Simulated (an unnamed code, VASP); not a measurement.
# Li54HO26 (H_O) in two plane-wave programs

One calculation is typed for both programs; each brings its own data sets. How far apart do they land? The cell is taken from a series of runs on this material, whose earlier steps may have relaxed, scaled, displaced or heated it; both programs get it as it stands.

Calculated with the unnamed code; plane waves, with VASP 6.6.1 beside it; HSE06.

**1. Set-up**

The cell holds 81 atoms: 54 Li, 26 O and 1 H. Its edges and angles: a = 9.712 Å, b = 9.712 Å, c = 9.712 Å, α = 60.0°, β = 60.0°, γ = 60.0°. It derives from Li2O (Li2O (Fm-3m)). Nearest the centre at fractional (0.667, 0.333, 0.667): H81 at 1.38 Å, Li48 at 2.08 Å, Li23 at 2.08 Å, Li30 at 2.09 Å, Li27 at 2.09 Å, Li42 at 2.13 Å, Li39 at 2.13 Å, Li46 at 2.13 Å.

Structure file:

```cif
data_structure
_symmetry_space_group_name_H-M 'P 1'
_symmetry_Int_Tables_number 1
_cell_length_a 9.7117
_cell_length_b 9.7117
_cell_length_c 9.7117
_cell_angle_alpha 60.000
_cell_angle_beta 60.000
_cell_angle_gamma 60.000
_cell_volume 647.69
loop_
_atom_site_label
_atom_site_type_symbol
_atom_site_fract_x
_atom_site_fract_y
_atom_site_fract_z
_atom_site_occupancy
Li1 Li 0.24990 0.24907 0.24938 1
Li2 Li 0.08523 0.08092 0.08119 1
Li3 Li 0.25108 0.24889 0.58134 1
Li4 Li 0.08573 0.08027 0.41269 1
Li5 Li 0.24968 0.24719 0.91784 1
Li6 Li 0.08492 0.08097 0.75134 1
Li7 Li 0.25144 0.58303 0.24687 1
Li8 Li 0.08346 0.41564 0.08255 1
Li9 Li 0.24969 0.58540 0.57961 1
Li10 Li 0.08493 0.41887 0.41343 1
Li11 Li 0.25266 0.58246 0.91493 1
Li12 Li 0.08450 0.41612 0.74857 1
Li13 Li 0.25160 0.91465 0.24713 1
Li14 Li 0.08559 0.74877 0.08123 1
Li15 Li 0.24987 0.91693 0.58153 1
Li16 Li 0.08521 0.74875 0.41340 1
Li17 Li 0.25147 0.91440 0.91545 1
Li18 Li 0.08347 0.75009 0.74807 1
Li19 Li 0.58469 0.24896 0.24915 1
Li20 Li 0.41492 0.08206 0.08330 1
Li21 Li 0.58008 0.24245 0.57492 1
Li22 Li 0.41791 0.08239 0.41487 1
Li23 Li 0.57651 0.25016 0.92954 1
Li24 Li 0.41552 0.08090 0.75109 1
Li25 Li 0.58136 0.58461 0.24777 1
Li26 Li 0.41771 0.41735 0.08000 1
Li27 Li 0.57656 0.59702 0.58262 1
Li28 Li 0.41554 0.41862 0.41333 1
Li29 Li 0.58297 0.58230 0.91477 1
Li30 Li 0.40329 0.42346 0.75591 1
Li31 Li 0.58417 0.91618 0.24857 1
Li32 Li 0.41754 0.74856 0.08100 1
Li33 Li 0.58470 0.91670 0.58143 1
Li34 Li 0.41496 0.75085 0.41451 1
Li35 Li 0.58139 0.91533 0.91705 1
Li36 Li 0.41772 0.74753 0.74977 1
Li37 Li 0.91993 0.24619 0.24696 1
Li38 Li 0.75290 0.08215 0.08281 1
Li39 Li 0.93514 0.24243 0.57487 1
Li40 Li 0.75405 0.08047 0.41289 1
Li41 Li 0.91817 0.24778 0.91756 1
Li42 Li 0.75763 0.06522 0.75217 1
Li43 Li 0.91914 0.58458 0.24749 1
Li44 Li 0.75101 0.41562 0.08285 1
Li45 Li 0.91817 0.58513 0.58021 1
Li46 Li 0.75765 0.41971 0.39764 1
Li47 Li 0.91766 0.58238 0.91481 1
Li48 Li 0.75009 0.42350 0.75595 1
Li49 Li 0.91892 0.91492 0.24739 1
Li50 Li 0.75127 0.74884 0.08130 1
Li51 Li 0.91991 0.91453 0.57865 1
Li52 Li 0.75284 0.75039 0.41460 1
Li53 Li 0.91915 0.91501 0.91703 1
Li54 Li 0.75100 0.75039 0.74807 1
O55 O 0.00260 0.99758 0.99889 1
O56 O 0.00218 0.99798 0.33043 1
O57 O 0.00199 0.99819 0.66564 1
O58 O 0.00119 0.33197 0.99850 1
O59 O 0.00201 0.33318 0.33062 1
O60 O 0.00083 0.33259 0.66505 1
O61 O 0.00056 0.66630 0.99876 1
O62 O 0.00261 0.66644 0.33003 1
O63 O 0.00119 0.66605 0.66441 1
O64 O 0.33375 0.99755 0.99888 1
O65 O 0.33414 0.99902 0.33147 1
O66 O 0.33381 0.99964 0.66550 1
O67 O 0.32573 0.32776 0.00696 1
O68 O 0.33381 0.33305 0.33209 1
O69 O 0.33432 0.33256 0.66500 1
O70 O 0.33383 0.66636 0.99882 1
O71 O 0.33376 0.66642 0.33000 1
O72 O 0.32575 0.67449 0.66021 1
O73 O 0.66758 0.99941 0.99823 1
O74 O 0.66827 0.99901 0.33146 1
O75 O 0.66694 0.99813 0.66563 1
O76 O 0.67245 0.32781 0.00699 1
O77 O 0.66694 0.33318 0.33058 1
O78 O 0.66715 0.66632 0.99879 1
O79 O 0.66758 0.66578 0.33185 1
O80 O 0.67245 0.67453 0.66026 1
H81 H 0.56581 0.43458 0.76706 1
```

**2. The unnamed code: single point, HSE06**

The unnamed code runs on its PAW soft_1 files.

A single point takes one fixed geometry, so differences don't come from the geometry; what else differs is listed under the comparison.

input.yaml

```yaml
crystal:
  checkpoint: "../q0_M1.hrelax.run"
  host: checkpoint
basis:
  ecutwfc: 420
  xc_grid: 2
hamiltonian:
  xc: hse06
  pseudopotentials: { kind: paw, paw: { folder: soft_1 } }
kpoints:
  mp_grid: { grid: [1, 1, 1] }
magnetization:
  spin_polarized: true
  initial_magnetization: 1
  spin_locking: { lock_magnetization: hard }
scf:
  occupations: { method: fixed }
  max_iter: 100
output:
  forces: true
  charged_corrections:
    epsilon: 2.94
    static_epsilon: 7.44
    defect_position: [0.666667, 0.333333, 0.666667]
  eigenvalues: true
  eigenstates: { localisation: true }
  populations: true
  efg: {}
  write_density: true
  write_potential: true
  volumetric_format: npy
checkpoint:
  read: "../q0_M1.hrelax.run"
  write: "../q0_M1.hyb.run"
  compress: false
  write_wavefunctions: false
  write_every: 100000
```

Command:

```sh
dft run input.yaml --threads 4 --pin off --max-ram 14131MiB --backend cpu --events-out ev --progress --plain --runs-dir out
```

Numbers of over 12 decimals in the logs are rounded to 6 here.

Output:

```text
crystal.checkpoint: the structure is that of <dir>, a `relax` run, at its step 13: its result, under hse06 at a charge of 0 e; 81 atoms read, 0 with a starting moment; crystal.structure_sha256 for this input is
exact exchange: scf.exx.singularity resolves to wigner_seitz, which cuts the screened interaction at the faces of the exchange supercell's Wigner-Seitz cell, so that each pair interacts once, at the shortest of its separations (the periodic images that this leaves out come, for a point-like exchange hole, to about 0.019 eV on a filled level). The cut falls within the interaction's reach, and what an exchange supercel [...]
Engine: dft, aarch64-unknown-linux-gnu
Pseudopotentials: kind: paw
Pseudopotential: Li, paw, valence charge 3, recommended cutoff 420 eV (normal), soft_1/Li.paw
Pseudopotential: O, paw, valence charge 6, recommended cutoff 420 eV (normal), soft_1/O.paw
Pseudopotential: H, paw, valence charge 1, recommended cutoff 420 eV (normal), soft_1/H.paw
Functional definition: HSE06
  parameter a = 0.25
  parameter omega = 0.11/bohr
  exchange = pbe_x - a*pbe_x_sr(omega) + a*exact_x_sr(omega)
  correlation = pbe_c
davidson cushion auto → on  (no smearing: the cushion is to keep the highest requested band from converging to the state above it; pin scf.eigensolver.cushion to override)
Crystal: 81 atoms, lattice volume = 647.690 Å³
Basis set: ecut = 420 eV, 12627 PW (Γ), exchange–correlation on 144×144×144 points (8 copies of the dense FFT grid, shifted against one another)
Bands: 241, of which v1, the nominal top of the filled ones, is band 160 counted from 1 (159 counted from 0)
Symmetry: 1 space group operations
Space group: P1 (ITA 1), of the structure as read, at distance tolerance 8.7e-5 Å
Magnetic group: BNS 1.1 (UNI 1), of the structure as read, at distance tolerance 8.7e-5 Å
k-points: 1
Non-local potential: Li, projectors of the file, l = 0: 3, l = 1: 2, l = 2: 1
Non-local potential: O, projectors of the file, l = 0: 2, l = 1: 2, l = 2: 1
Non-local potential: H, projectors of the file, l = 0: 2, l = 1: 1
PAW form: soft (Blöchl's): semilocal exchange-correlation on the pseudo side does not see the compensation charge
PAW frozen core: O, regenerated for the run's functional, and the local potential with it (the file was generated under x = pbe(κ = 0.804, μ = 0.219515), c = pbe(β = 0.066725))
PAW one-centre angular grid: Li, 110 points (default); XC on 160 Gauss nodes
PAW one-centre angular grid: O, 110 points (default); XC on 96 Gauss nodes
PAW one-centre angular grid: H, 110 points (default); XC on 64 Gauss nodes
Initial density: read from a saved state, or passed on in memory by an earlier SCF of this step, an earlier step, the calling program or the single point that the run made first
Stability of the state it starts from, as read at its close in the collinear treatment: not read, because the functional holds exact exchange (a hybrid, or Hartree-Fock), whose exchange loop this test does not read (fock_operator); its run was given moments
Starting moments: Σ|m| = 1 μB on 81 of 81 sites; this step starts from the density that it was given
Initial wavefunctions: those read from a saved state, or passed on in memory by an earlier step or the calling program
Functional: x = pbe(κ = 0.804, μ = 0.219515) + 0.25 (exact − pbe) at short range (hse, ω = 0.207870 Å⁻¹), c = pbe(β = 0.066725); HSE06 as pw.x's `hse` composes it (authors' and Libxc's form: `xc: wpbeh`)
Exchange kernel: α = 0.2500, screened, ω = 0.2079 Å⁻¹, Wigner–Seitz truncation, v(0) = 840.8296 eV·Å³, q-mesh 1×1×1, nearest image of the exchange supercell L = 9.71 Å, pair-density grid 40×40×40, without the augmentation charges, whose exchange is taken in its separable form (sized by the pseudopotential files, 54×54×54 at the most)
Frozen-core exchange: fock
iter 1 solved again at ethr=7.51e-12 eV; its pass at ethr=1.00e-1 eV (dr2=2.39e-8 eV) is discarded
[...]
electrostatic potential = -619.330815 V   contact ρ = 2154.604207 e/Å³   contact ρ_s (e/Å³): all electrons +0.010134, valence +0.010506
  atom  76  Li V_zz =    -0.041155   η = 0.1925   by run symmetry: allowed
            electrostatic potential = -167.319091 V   contact ρ = 94.239462 e/Å³   contact ρ_s (e/Å³): all electrons +0.000639, valence +0.000604
  atom  77  Li V_zz =    +0.038625   η = 0.4403   by run symmetry: allowed
            electrostatic potential = -167.501311 V   contact ρ = 94.253305 e/Å³   contact ρ_s (e/Å³): all electrons -0.000834, valence -0.000780
  atom  78  O  V_zz =    +0.273512   η = 0.2888   by run symmetry: allowed
            electrostatic potential = -619.231582 V   contact ρ = 2154.804203 e/Å³   contact ρ_s (e/Å³): all electrons +0.124061, valence +0.125802
  atom  79  Li V_zz =    -0.029604   η = 0.1944   by run symmetry: allowed
            electrostatic potential = -167.395117 V   contact ρ = 94.248108 e/Å³   contact ρ_s (e/Å³): all electrons +0.002387, valence +0.002325
  atom  80  Li V_zz =    -0.039244   η = 0.4572   by run symmetry: allowed
            electrostatic potential = -167.672439 V   contact ρ = 94.275482 e/Å³   contact ρ_s (e/Å³): all electrons +0.000446, valence +0.000517
  atom  81  O  V_zz =    -1.240100   η = 0.1070   by run symmetry: allowed
            electrostatic potential = -619.488063 V   contact ρ = 2154.655166 e/Å³   contact ρ_s (e/Å³): all electrons +0.037597, valence +0.047630
--- Band table (eV) ---
  k-point 0 ↑: bands = [... 156 lower, 1.6945, 1.6948, 2.0893, 5.8388, 8.9033, 8.9043, 8.9484, 9.0770, ... 77 higher]
  k-point 0 ↓: bands = [... 156 lower, 1.7022, 1.7025, 2.4215, 7.7364, 8.9622, 9.0968, 9.0970, 9.2397, ... 77 higher]
--- Löwdin populations: 81 sites ---
  site symbol       q [e]    m [muB]
     0     Li      2.2631     0.0001
     1     Li      2.2620     0.0002
     2      O      7.3267     0.0005
     3     Li      2.2641     0.0009
     4     Li      2.2629     0.0021
     5      O      7.3262     0.0009
     6     Li      2.2619     0.0003
     7     Li      2.2642     0.0021
     8      O      7.3308     0.0177
     9     Li      2.2638     0.0016
    10     Li      2.2631     0.0001
    11      O      7.3240     0.0000
    12     Li      2.2619     0.0003
    13     Li      2.2641     0.0021
    14      O      7.3308     0.0177
    15     Li      2.2659     0.0050
    16     Li      2.2631     0.0004
    17      O      7.3183     0.0067
    18     Li      2.2620     0.0002
    19     Li      2.2638     0.0016
    20      O      7.3219     0.0003
    21     Li      2.2631     0.0001
    22     Li      2.2620     0.0002
    23      O      7.3267     0.0005
[...]
73     Li      2.2641     0.0009
    74      O      7.3219     0.0003
    75     Li      2.2630     0.0021
    76     Li      2.2619     0.0003
    77      O      7.3183     0.0068
    78     Li      2.2642     0.0021
    79     Li      2.2630     0.0001
    80      O      7.3338     0.0037
  spilling = 0.013221 (of n_electrons = 319.000000)
```

Wall time 2 min (4 threads of Arm Neoverse V1, shared host); peak memory 1.8 GiB.

**3. VASP: single point, HSE06**

The same cell, functional and mesh now go to VASP, with its own data sets.

Lines of VASP's logs that name or quote its potential files are left out.

The run reads the wave functions of an earlier VASP run, which isn't shown here.

INCAR

```
SYSTEM = Li54HO26
PREC = Accurate
ENCUT = 650
EDIFF = 1E-06
NELM = 100
ISMEAR = 0
SIGMA = 0.01
LREAL = Auto
ALGO = Normal
LHFCALC = .TRUE.
AEXX = 0.25
GGA = PE
HFSCREEN = 0.208
LASPH = .TRUE.
NBANDS = 216
ISPIN = 2
MAGMOM = 0 0 0 0 0 0 -0 0 0 0 0 0 0 -0 0 0 -0 0 0 0 0.02 0 0 0 0 0 0 0 0 0 0 -0 0 0 0 0 0 0 0.02 0 0 0.02 0 0 0 0.02 0 0 0 0 0 0 0 0 0 0 0.01 -0 0.01 0 0 0 -0 0 -0 0 0.01 0 0 0 0 0.01 0 -0 0.01 0.01 0.01 0 0 0.01 0.07
PRECFOCK = Fast
LORBIT = 11
LWAVE = .FALSE.
LCHARG = .FALSE.
ISIF = 2
NUPDOWN = 1
```

POSCAR

```
Li54HO26
1.0
    0.0000000000      6.8671892579      6.8671892579
    6.8671892579      0.0000000000      6.8671892579
    6.8671892579      6.8671892579      0.0000000000
Li O H
54 26 1
Direct
    0.2498988117      0.2490713129      0.2493830447
    0.0852338140      0.0809218225      0.0811860895
    0.2510754231      0.2488878406      0.5813447074
    0.0857265342      0.0802710479      0.4126938854
    0.2496770850      0.2471918690      0.9178433423
    0.0849227885      0.0809749110      0.7513361493
    0.2514443930      0.5830257533      0.2468729337
    0.0834591916      0.4156388360      0.0825482837
    0.2496903180      0.5853983020      0.5796086039
    0.0849335382      0.4188706503      0.4134275546
    0.2526628724      0.5824559304      0.9149251295
    0.0844979088      0.4161213628      0.7485698758
    0.2516026450      0.9146510396      0.2471310829
    0.0855908501      0.7487722572      0.0812302984
    0.2498698125      0.9169348520      0.5815282004
    0.0852125480      0.7487492066      0.4133998662
    0.2514691292      0.9144042769      0.9154503193
    0.0834747929      0.7500922411      0.7480716172
    0.5846928396      0.2489576968      0.2491539945
    0.4149168892      0.0820623602      0.0832963685
    0.5800773792      0.2424531301      0.5749195749
    0.4179140164      0.0823876223      0.4148719615
    0.5765092320      0.2501594424      0.9295395392
    0.4155237440      0.0808967220      0.7510885322
    0.5813646553      0.5846096998      0.2477724740
    0.4177107803      0.4173523677      0.0799952353
    0.5765562851      0.5970184488      0.5826215564
    0.4155395868      0.4186203299      0.4133295321
    0.5829690641      0.5822955062      0.9147680690
    0.4032922420      0.4234626461      0.7559125851
    0.5841720259      0.9161789092      0.2485673106
    0.4175363126      0.7485607659      0.0809985130
    0.5846992324      0.9167006963      0.5814322240
    0.4149625411      0.7508525572      0.4145148395
    0.5813856206      0.9153289308      0.9170453790
    0.4177191630      0.7475338103      0.7497726019
    0.9199322998      0.2461873785      0.2469617672
    0.7528978754      0.0821505587      0.0828107427
    0.9351379789      0.2424341689      0.5748704639
    0.7540549231      0.0804676064      0.4128858275
    0.9181711389      0.2477794012      0.9175644954
    0.7576299099      0.0652242674      0.7521727885
    0.9191357321      0.5845755835      0.2474911333
    0.7510134480      0.4156156401      0.0828534742
    0.9181716271      0.5851268472      0.5802061965
    0.7576453428      0.4197074922      0.3976383136
    0.9176599086      0.5823820576      0.9148108488
    0.7500856767      0.4234972883      0.7559488547
    0.9189224174      0.9149166778      0.2473913700
    0.7512687382      0.7488375942      0.0813027828
    0.9199064757      0.9145343533      0.5786485184
    0.7528429871      0.7503850734      0.4145978501
    0.9191465853      0.9150114600      0.9170307638
    0.7510014890      0.7503908543      0.7480716851
    0.0026035445      0.9975777482      0.9988940791
    0.0021765536      0.9979775680      0.3304329125
    0.0019919832      0.9981853830      0.6656365906
    0.0011890465      0.3319708503      0.9985009710
    0.0020108689      0.3331844970      0.3306179179
    0.0008268161      0.3325908965      0.6650452476
    0.0005568126      0.6663025390      0.9987629531
    0.0026108516      0.6664381425      0.3300310358
    0.0011941937      0.6660472010      0.6644143898
    0.3337505105      0.9975452672      0.9988827091
    0.3341387572      0.9990183058      0.3314692766
    0.3338082125      0.9996401112      0.6654957225
    0.3257314925      0.3277635400      0.0069588976
    0.3338087162      0.3330466349      0.3320927954
    0.3343183676      0.3325632016      0.6650005769
    0.3338265296      0.6663573505      0.9988203469
    0.3337559219      0.6664175265      0.3300041744
    0.3257470853      0.6744904044      0.6602076660
    0.6675817911      0.9994111555      0.9982300239
    0.6682660889      0.9990093609      0.3314576326
    0.6669426452      0.9981321223      0.6656299214
    0.6724486004      0.3278073035      0.0069916321
    0.6669406130      0.3331785356      0.3305837389
    0.6671525814      0.6663220033      0.9987852857
    0.6675803571      0.6657762427      0.3318493240
    0.6724499554      0.6745293042      0.6602581692
    0.5658057553      0.4345816108      0.7670558547
```

KPOINTS

```
Automatic mesh
0
Gamma
1 1 1
0 0 0
```

PAW data sets: Li_sv, O and H (PBE family, release 64).

Command:

```sh
export OMP_NUM_THREADS=3
mpirun -np 1 vasp_gam
```

Output:

```text
[banner, memory and clock lines left out]
running    1 mpi-ranks, on    1 nodes
[...]
Offloading initialized ...    1 GPUs detected
[...]
LDA part: xc-table for (Slater+PW92), standard interpolation
 found WAVECAR, reading the header
 POSCAR, INCAR and KPOINTS ok, starting setup
[...]
reading WAVECAR
 the WAVECAR file was read successfully
 initial charge from wavefunction
 entering main loop
       N       E                     dE             d eps       ncg     rms          rms(c)
DAV:   1    -0.440544196521E+03   -0.44054E+03   -0.78376E+00   912   0.915E+00    0.169E+00
DAV:   2    -0.440624520561E+03   -0.80324E-01   -0.57079E-01  1208   0.146E+00    0.110E+00
DAV:   3    -0.440603691350E+03    0.20829E-01   -0.33471E-02  1176   0.443E-01    0.717E-01
DAV:   4    -0.440598086602E+03    0.56047E-02   -0.62356E-03  1304   0.155E-01    0.461E-01
[...]
DAV:  12    -0.440595156044E+03   -0.27970E-05   -0.15021E-06   680   0.429E-03    0.735E-03
DAV:  13    -0.440595157675E+03   -0.16310E-05   -0.81396E-07   640   0.294E-03    0.464E-03
DAV:  14    -0.440595158578E+03   -0.90291E-06   -0.50888E-07   592   0.212E-03
   1 F= -.44059516E+03 E0= -.44059516E+03  d E =-.522919E-24  mag=     1.0000
```

Hardware: 1 × NVIDIA H100 80GB HBM3 (shared with other runs) with 1 MPI rank × 3 threads of AMD EPYC 7R13 (Zen 3), shared host.

OUTCAR, selected parts (step 3):

```text
  FREE ENERGIE OF THE ION-ELECTRON SYSTEM (eV)
  ---------------------------------------------------
  free  energy   TOTEN  =      -440.5951585779 eV

  energy  without entropy=     -440.5951585779  energy(sigma->0) =     -440.59515858

 magnetization (x)
# of ion       s       p       d       tot
------------------------------------------
    1        0.000   0.000   0.000   0.000
    2        0.000   0.000   0.000   0.000
    3        0.001   0.000   0.000   0.001
    4        0.000  -0.000   0.000  -0.000
    5       -0.000   0.000   0.000   0.000
    6        0.000  -0.000   0.000   0.000
    7       -0.000  -0.000   0.000  -0.000
    8        0.000   0.000   0.000   0.000
    9       -0.000   0.000   0.000   0.000
   10        0.000  -0.000   0.000   0.000
   11       -0.000   0.000   0.000   0.000
   12        0.000   0.000   0.000   0.001
   13        0.000   0.000   0.000   0.000
[...]
--------------------------------------------------
tot          0.087   0.159   0.000   0.247
```

The run ends at a pressure of 0.32 GPa, with forces up to 0.018 eV/Å.

**4. Side by side**

Known differences besides the potentials themselves: exact exchange at q = 0 is treated differently, which shows on coarse meshes; VASP keeps PBE cores, the unnamed code makes them for the functional; fixed occupations in the unnamed code, narrow Gaussian smearing in VASP; the cutoff is 420 eV in the unnamed code and 650 eV in VASP (PREC = Accurate, projectors in real space); VASP takes a coarser grid for exact exchange (PRECFOCK = Fast); site moments are counted in spheres of each program's own size. Total energies have different zeros and are not compared.

The two programs side by side:

| quantity | unnamed code | VASP | difference |
| --- | --- | --- | --- |
| total moment, fixed by the input (μB) | 1.00 | 1.00 | 0.00 |
| moment on H81 (μB) | 0.07 | 0.05 | +0.02 |

The largest component of a force difference here is 19 meV/Å.

**5. Outcome**

```json
{"difference in moment on H81 (single point, HSE06)": "0.020 μB"}
```

The difference in moment on H81 is 0.020 μB (single point, HSE06). Such differences can come from data sets, numerical settings and the points named under the comparisons, not from the functional's error against experiment.

[Lines on the potential files, build, host, timing and source positions are cut from VASP's logs without a mark.]

[Logs are printed without paths, hosts, clocks, repeated set-up lines and the standing remarks that a program may print on its own settings, such as how far it seeks lower states.]

[Hosts, paths, dates, database ids (printed as entryN), source tags and the programs' standing remarks are cut or masked in the printed files.]

[VASP runs that did not converge can be left out without a line of their own.]
